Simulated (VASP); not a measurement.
# TaRu in VASP: single point with PBEsol

Aim: the single point of TaRu with PBEsol.

All numbers are computed with VASP 6.6.1; they aren't measurements. Logs are shortened: lines on timing, memory, paths and dates and some standing lists are left out, and cuts for length are marked.

## Step 1: The cell of the first run

The cell holds a slab with vacuum, 10 atoms: a = 3.140 Å, b = 4.440 Å, c = 23.881 Å, α = 90.00°, β = 90.00°, γ = 90.00°.

## Step 2: Single point, PBEsol

INCAR reads:

```
SYSTEM = TaRu
PREC = Accurate ; ENCUT = 520
EDIFF = 1E-7 ; ISMEAR = 0
SIGMA = 0.1 ; LREAL = .False.
LASPH = .True. ; NELM = 100
ALGO = Normal ; ISIF = 2
LWAVE = .False. ; LCHARG = .True.
LDIPOL = .True. ; IDIPOL = 3
DIPOL = 0.5 0.5 0.500 ; GGA = PS
LELF = .True. ; LVHAR = .True.
LVACPOTAV = .True. ; NBANDS = 74
```

KPOINTS reads:

```
regular mesh
0
Gamma
  11 8 1
  0 0 0
```

POSCAR reads:

```
TaRu
1.0
    3.1398067987      0.0000000000      0.0000000000
    0.0000000000      4.4403573579      0.0000000000
    0.0000000000      0.0000000000     23.8807147159
Ta Ru
5 5
Direct
    0.5000000000      0.0000000000      0.3121690042
    0.5000000000      0.5000000000      0.4058048795
    0.5000000000      0.0000000000      0.4999999993
    0.5000000000      0.5000000000      0.5941951206
    0.5000000000      0.0000000000      0.6878309971
    0.0000000000      0.5000000000      0.3212245465
    0.0000000000      0.0000000000      0.4066906004
    0.0000000000      0.5000000000      0.4999999999
    0.0000000000      0.0000000000      0.5933093989
    0.0000000000      0.5000000000      0.6787754535
```

Potentials or basis: VASP PAW PBE potentials, release 64 (Ta_pv, Ru_pv).

On the command line:

```bash
$ cat potpaw_PBE.64/Ta_pv/POTCAR potpaw_PBE.64/Ru_pv/POTCAR > POTCAR
$ mpirun -np 1 vasp_std > vasp.out
```

OUTCAR:

```text
SYSTEM = TaRu
   PREC = Accurate
   ENCUT = 520
   EDIFF = 1E-7
   ISMEAR = 0
   LREAL = .False.
   LASPH = .True.
   NELM = 100
   ISIF = 2
   GGA = PS

 ion  position               nearest neighbor table
   1  0.500  0.000  0.312-   6 2.73   6 2.73   6 2.73   6 2.73   7 2.75   7 2.75   2 3.15   2 3.15

   2  0.500  0.500  0.406-   6 2.56   6 2.56   7 2.72   7 2.72   7 2.72   7 2.72   8 2.74   8 2.74
                             1 3.15   1 3.15   3 3.16   3 3.16
   3  0.500  0.000  0.500-   8 2.72   8 2.72   8 2.72   8 2.72   7 2.73   7 2.73   9 2.73   9 2.73
                             2 3.16   2 3.16   4 3.16   4 3.16
   4  0.500  0.500  0.594-  10 2.56  10 2.56   9 2.72   9 2.72   9 2.72   9 2.72   8 2.74   8 2.74
                             5 3.15   5 3.15   3 3.16   3 3.16
   5  0.500  0.000  0.688-  10 2.73  10 2.73  10 2.73  10 2.73   9 2.75   9 2.75   4 3.15   4 3.15

   6  0.000  0.500  0.321-   2 2.56   2 2.56   1 2.73   1 2.73   1 2.73   1 2.73   7 3.02   7 3.02

   7  0.000  0.000  0.407-   2 2.72   2 2.72   2 2.72   2 2.72   3 2.73   3 2.73   1 2.75   1 2.75
                             6 3.02   6 3.02   8 3.15   8 3.15
   8  0.000  0.500  0.500-   3 2.72   3 2.72   3 2.72   3 2.72   2 2.74   2 2.74   4 2.74   4 2.74
                             9 3.15   9 3.15   7 3.15   7 3.15
   9  0.000  0.000  0.593-   4 2.72   4 2.72   4 2.72   4 2.72   3 2.73   3 2.73   5 2.75   5 2.75
                            10 3.02  10 3.02   8 3.15   8 3.15
  10  0.000  0.500  0.679-   4 2.56   4 2.56   5 2.73   5 2.73   5 2.73   5 2.73   9 3.02   9 3.02

  LATTYP: Found a simple orthorhombic cell.
 ALAT       =     3.1398067987
 B/A-ratio  =     1.4142135624
 C/A-ratio  =     7.6057911352

  Lattice vectors:

 A1 = (   3.1398067987,   0.0000000000,   0.0000000000)
 A2 = (   0.0000000000,   4.4403573579,   0.0000000000)
 A3 = (   0.0000000000,   0.0000000000,  23.8807147159)

Analysis of symmetry for initial positions (statically):
=====================================================================
 Subroutine PRICEL returns:
 Original cell was already a primitive cell.

 Routine SETGRP: Setting up the symmetry group for a
 simple orthorhombic supercell.

 Subroutine GETGRP returns: Found  8 space group operations
 (whereof  8 operations were pure point group operations)
 out of a pool of  8 trial point group operations.

The static configuration has the point symmetry D_2h.

Analysis of symmetry for dynamics (positions and initial velocities):
=====================================================================
 Subroutine PRICEL returns:
 Original cell was already a primitive cell.

 Routine SETGRP: Setting up the symmetry group for a
 simple orthorhombic supercell.

 Subroutine GETGRP returns: Found  8 space group operations
 (whereof  8 operations were pure point group operations)
 out of a pool of  8 trial point group operations.

The dynamic configuration has the point symmetry D_2h.

 Subroutine INISYM returns: Found  8 space group operations
 (whereof  8 operations are pure point group operations),
 and found     1 'primitive' translations

----------------------------------------------------------------------------------------

                                     Primitive cell

  volume of cell :     332.9417

  direct lattice vectors                    reciprocal lattice vectors
     3.139806799  0.000000000  0.000000000     0.318490934  0.000000000  0.000000000
     0.000000000  4.440357358  0.000000000     0.000000000  0.225207099  0.000000000
     0.000000000  0.000000000 23.880714716     0.000000000  0.000000000  0.041874794

  length of vectors
     3.139806799  4.440357358 23.880714716     0.318490934  0.225207099  0.041874794

  position of ions in fractional coordinates (direct lattice)
     0.500000000  0.000000000  0.312169004
     0.500000000  0.500000000  0.405804880
     0.500000000  0.000000000  0.499999999
     0.500000000  0.500000000  0.594195121
     0.500000000  0.000000000  0.687830997
     0.000000000  0.500000000  0.321224546
     0.000000000  0.000000000  0.406690600
     0.000000000  0.500000000  0.500000000
     0.000000000  0.000000000  0.593309399
     0.000000000  0.500000000  0.678775454

  ion indices of the primitive-cell ions
   primitive index   ion index
                 1           1
                 2           2
                 3           3
                 4           4
                 5           5
                 6           6
                 7           7
                 8           8
                 9           9
                10          10

----------------------------------------------------------------------------------------

 KPOINTS: regular mesh

Automatic generation of k-mesh.
 Grid dimensions read from file:
 generate k-points for:   11    8    1

 Generating k-lattice:

  Cartesian coordinates                     Fractional coordinates (reciprocal lattice)
     0.028953721  0.000000000  0.000000000     0.090909091  0.000000000  0.000000000
     0.000000000  0.028150887  0.000000000     0.000000000  0.125000000  0.000000000
     0.000000000  0.000000000  0.041874794     0.000000000  0.000000000  1.000000000

  Length of vectors
     0.028953721  0.028150887  0.041874794

  Shift w.r.t. Gamma in fractional coordinates (k-lattice)
     0.000000000  0.000000000  0.000000000

 Subroutine IBZKPT returns following result:
 ===========================================

 Found     30 irreducible k-points:

 Following reciprocal coordinates:
            Coordinates               Weight
  0.000000  0.000000  0.000000      1.000000
  0.090909  0.000000  0.000000      2.000000
  0.181818  0.000000  0.000000      2.000000
  0.272727  0.000000  0.000000      2.000000
  0.363636  0.000000  0.000000      2.000000
  0.454545  0.000000  0.000000      2.000000
[... 16 lines left out ...]
  0.363636  0.375000  0.000000      4.000000
  0.454545  0.375000  0.000000      4.000000
 [... further k-points ...]
   k-points           NKPTS =     30   k-points in BZ     NKDIM =     30   number of bands    NBANDS=     74
   number of dos      NEDOS =    301   number of ions     NIONS =     10
   total plane-waves  NPLWV = 155520
   dimension x,y,z NGX =    24 NGY =   36 NGZ =  180
   dimension x,y,z NGXF=    48 NGYF=   72 NGZF=  360
   ions per type =               5   5
   NGX,Y,Z   is equivalent  to a cutoff of  12.71, 13.48, 12.53 a.u.
   NGXF,Y,Z  is equivalent  to a cutoff of  25.41, 26.96, 25.06 a.u.
 SYSTEM =  TaRu
   PREC   = accura    normal or accurate (medium, high low for compatibility)
   ISTART =      0    job   : 0-new  1-cont  2-samecut
   ICHARG =      2    charge: 1-file 2-atom 10-const
   ISPIN  =      1    spin polarized calculation?
   LNONCOLLINEAR =      F non collinear calculations
   LSORBIT =      F    spin-orbit coupling
   LASPH  =      T    aspherical Exc in radial PAW
   ENCUT  =  520.0 eV  38.22 Ry    6.18 a.u.   5.84  8.26 44.40*2*pi/ulx,y,z
   NELM   =    100;   NELMIN=  2; NELMDL= -5     # of ELM steps
   EDIFF  = 0.1E-06   stopping-criterion for ELM
   LREAL  =      F    real-space projection
   EDIFFG = 0.1E-05   stopping-criterion for IOM
   NSW    =      0    number of steps for IOM
   IBRION =     -1    ionic relax: 0-MD 1-quasi-New 2-CG
   NFREE  =      0    steps in history (QN), initial steepest desc. (CG)
   ISIF   =      2    stress and relaxation
   ISYM   =      2    0-nonsym 1-usesym 2-fastsym
   POTIM  = 0.5000    time-step for ionic-motion
   TEBEG  =    0.0;   TEEND  =   0.0 temperature during run
   PSTRESS=    0.0 pullay stress
   NELECT =     125.0000    total number of electrons
   NUPDOWN=      -1.0000    fix difference up-down
   EMIN   =  10.00;   EMAX   =-10.00  energy-range for DOS
   EFERMI =   0.00;   METHOD = LEGACY
   ISMEAR =     0;   SIGMA  =   0.10  broadening in eV -4-tet -1-fermi 0-gaus
   EFERMI_NEDOS =   21; number of points for ismear=-14 and -15
   IALGO  =     38    algorithm
   IMIX   =      4    mixing-type and parameters
     AMIX     =   0.40;   BMIX     =  1.00
     AMIX_MAG =   1.60;   BMIX_MAG =  1.00
  volume/ion in A,a.u.               =      33.29       224.68
  Fermi-wavevector in a.u.,A,eV,Ry     =   1.181015  2.231795 18.977360  1.394797
  Thomas-Fermi vector in A             =   2.317297
   LORBIT       =      0    0 simple, 1 ext, 2 COOP (PROOUT), +10 PAW based schemes
   GGA     = PS    functional components
   LHFCALC =     F    Hartree Fock is set to
   AEXX    =    0.0000 exact exchange contribution
   IVDW    =     0    specifies the selected vdW correction
   LEPSILON=     F    determine dielectric tensor
   LRPA    =     F    only Hartree local field effects (RPA)
 non-spin polarized calculation
 Gauss-broadening in eV      SIGMA  =   0.10
  energy-cutoff  :      520.00
  volume of cell :      332.94
 maximum number of plane-waves:      9011
 NGX is ok and might be reduce to    24
   NGX = 11   NGY = 17   NGZ = 89

 dipolmoment           0.000000      0.000000     -0.000000 electrons x Angstroem

 number of electron     124.9999989 magnetization

 dipolmoment           0.000000      0.000000      0.000000 electrons x Angstroem

 Free energy of the ion-electron system (eV)
  ---------------------------------------------------
  ext. energy  EPLUGINS =         0.00000000
  ---------------------------------------------------
  free energy    TOTEN  =      -112.43757197 eV

  energy without entropy =     -112.40047146  energy(sigma->0) =     -112.41902172

 E-fermi :   2.0898     XC(G=0):  -7.1335

 val. band max:        2.0605267175   @ k =   0.0000   0.1250   0.0000
 cond. band min:       2.0944403216   @ k =   0.4545   0.2500   0.0000
 fundamental gap:      0.0339136042
 Fermi energy:         2.0898098505

 k-point     1 :       0.0000    0.0000    0.0000
  band No.  band energies     occupation
      1     -41.2514      2.00000
      2     -41.2043      2.00000
      3     -41.1454      2.00000
      4     -41.1287      2.00000
      5     -41.1263      2.00000
      6     -41.1211      2.00000
[... 66 lines left out ...]
     73       3.7079      0.00000
     74       3.7096      0.00000

 k-point     2 :       0.0909    0.0000    0.0000
  band No.  band energies     occupation
      1     -41.2489      2.00000
      2     -41.2026      2.00000
      3     -41.1430      2.00000
      4     -41.1356      2.00000
      5     -41.1312      2.00000
      6     -41.1265      2.00000
[... 66 lines left out ...]
     73       3.6707      0.00000
     74       3.7152      0.00000

 k-point     3 :       0.1818    0.0000    0.0000
  band No.  band energies     occupation
      1     -41.2421      2.00000
      2     -41.1983      2.00000
      3     -41.1604      2.00000
      4     -41.1581      2.00000
      5     -41.1367      2.00000
      6     -41.1247      2.00000
[... 1606 lines left out ...]
     73       3.6809      0.00000
     74       3.6892      0.00000

 k-point    24 :       0.4545    0.3750    0.0000
  band No.  band energies     occupation
      1     -41.2544      2.00000
      2     -41.2486      2.00000
      3     -41.2373      2.00000
      4     -41.2215      2.00000
      5     -41.2039      2.00000
      6     -41.1278      2.00000
[... 66 lines left out ...]
     73       3.9855      0.00000
     74       4.0664      0.00000

 [... further k-points ...]

------------------------ aborting loop because EDIFF is reached ----------------------------------------

  FORCE on cell =-STRESS in cart. coord.  units (eV):
  Direction    XX          YY          ZZ          XY          YZ          ZX
  --------------------------------------------------------------------------------------
  -------------------------------------------------------------------------------------
  Total      -10.6880577     -6.3273545      0.1673377      0.0000000      0.0000000      0.0000000
  in kB      -51.4329225    -30.4484071      0.8052601      0.0000000      0.0000000      0.0000000
  external PRESSURE =     -27.0253565 kB  Pullay stress =       0.0000000 kB

 VOLUME and BASIS-vectors are now :
 -----------------------------------------------------------------------------
  energy-cutoff  :      520.00
  volume of cell :      332.94
      direct lattice vectors                 reciprocal lattice vectors
     3.139806799  0.000000000  0.000000000     0.318490934  0.000000000  0.000000000
     0.000000000  4.440357358  0.000000000     0.000000000  0.225207099  0.000000000
     0.000000000  0.000000000 23.880714716     0.000000000  0.000000000  0.041874794

 POSITION                                       TOTAL-FORCE (eV/Angst)
 -----------------------------------------------------------------------------------
      1.56990      0.00000      7.45482         0.000000      0.000000      0.008491
      1.56990      2.22018      9.69091         0.000000      0.000000      0.014761
      1.56990      0.00000     11.94036         0.000000      0.000000      0.000000
      1.56990      2.22018     14.18980         0.000000      0.000000     -0.014761
      1.56990      0.00000     16.42590         0.000000     -0.000000     -0.008491
      0.00000      2.22018      7.67107         0.000000      0.000000     -0.043908
      0.00000      0.00000      9.71206         0.000000      0.000000     -0.009248
      0.00000      2.22018     11.94036         0.000000      0.000000      0.000000
      0.00000      0.00000     14.16865         0.000000      0.000000      0.009248
      0.00000      2.22018     16.20964        -0.000000      0.000000      0.043908
 -----------------------------------------------------------------------------------
    total drift:                                0.000000      0.000000      0.000024

  FREE ENERGIE OF THE ION-ELECTRON SYSTEM (eV)
  ---------------------------------------------------
  free  energy   TOTEN  =      -112.4375719732 eV

  energy  without entropy=     -112.4004714580  energy(sigma->0) =     -112.41902172

 vacuum level on the upper side and lower side of the slab         6.654         6.654
```

Run time: 16 min. Hardware: 1 thread of Intel Xeon 6975P-C (Granite Rapids), shared host; peak memory 0.75 GiB.

Results:

| Item | Value |
| --- | --- |
| Free energy | -112.4376 eV |
| Largest force | 0.044 eV/Å |
| Band gap on the k mesh | zero (an odd number of electrons rules out a gap without spin polarisation) |

Forces on the atoms (eV/Å):
```
Ta   0.000  0.000  0.008
Ta   0.000  0.000  0.015
Ta   0.000  0.000  0.000
Ta   0.000  0.000 -0.015
Ta   0.000  0.000 -0.008
Ru   0.000  0.000 -0.044
Ru   0.000  0.000 -0.009
Ru   0.000  0.000  0.000
Ru   0.000  0.000  0.009
Ru   0.000  0.000  0.044
```

Levels at points of the mesh, in eV from the Fermi level:
```csv
k point,band 58,band 59,band 60,band 61,band 62,band 63,band 64,band 65,band 66,band 67
"(0.00, 0.00, 0.00)",-1.60,-0.64,-0.58,0.04,0.09,0.55,0.55,0.68,1.02,1.04
"(0.00, 0.50, 0.00)",-1.61,-1.40,-1.27,-1.25,-0.99,-0.98,-0.66,-0.57,-0.09,0.10
```

Caveat: the PAW data sets were made with another functional, which shifts forces and pressure a little; spin-orbit coupling is left out, which moves the levels of the heavy elements.
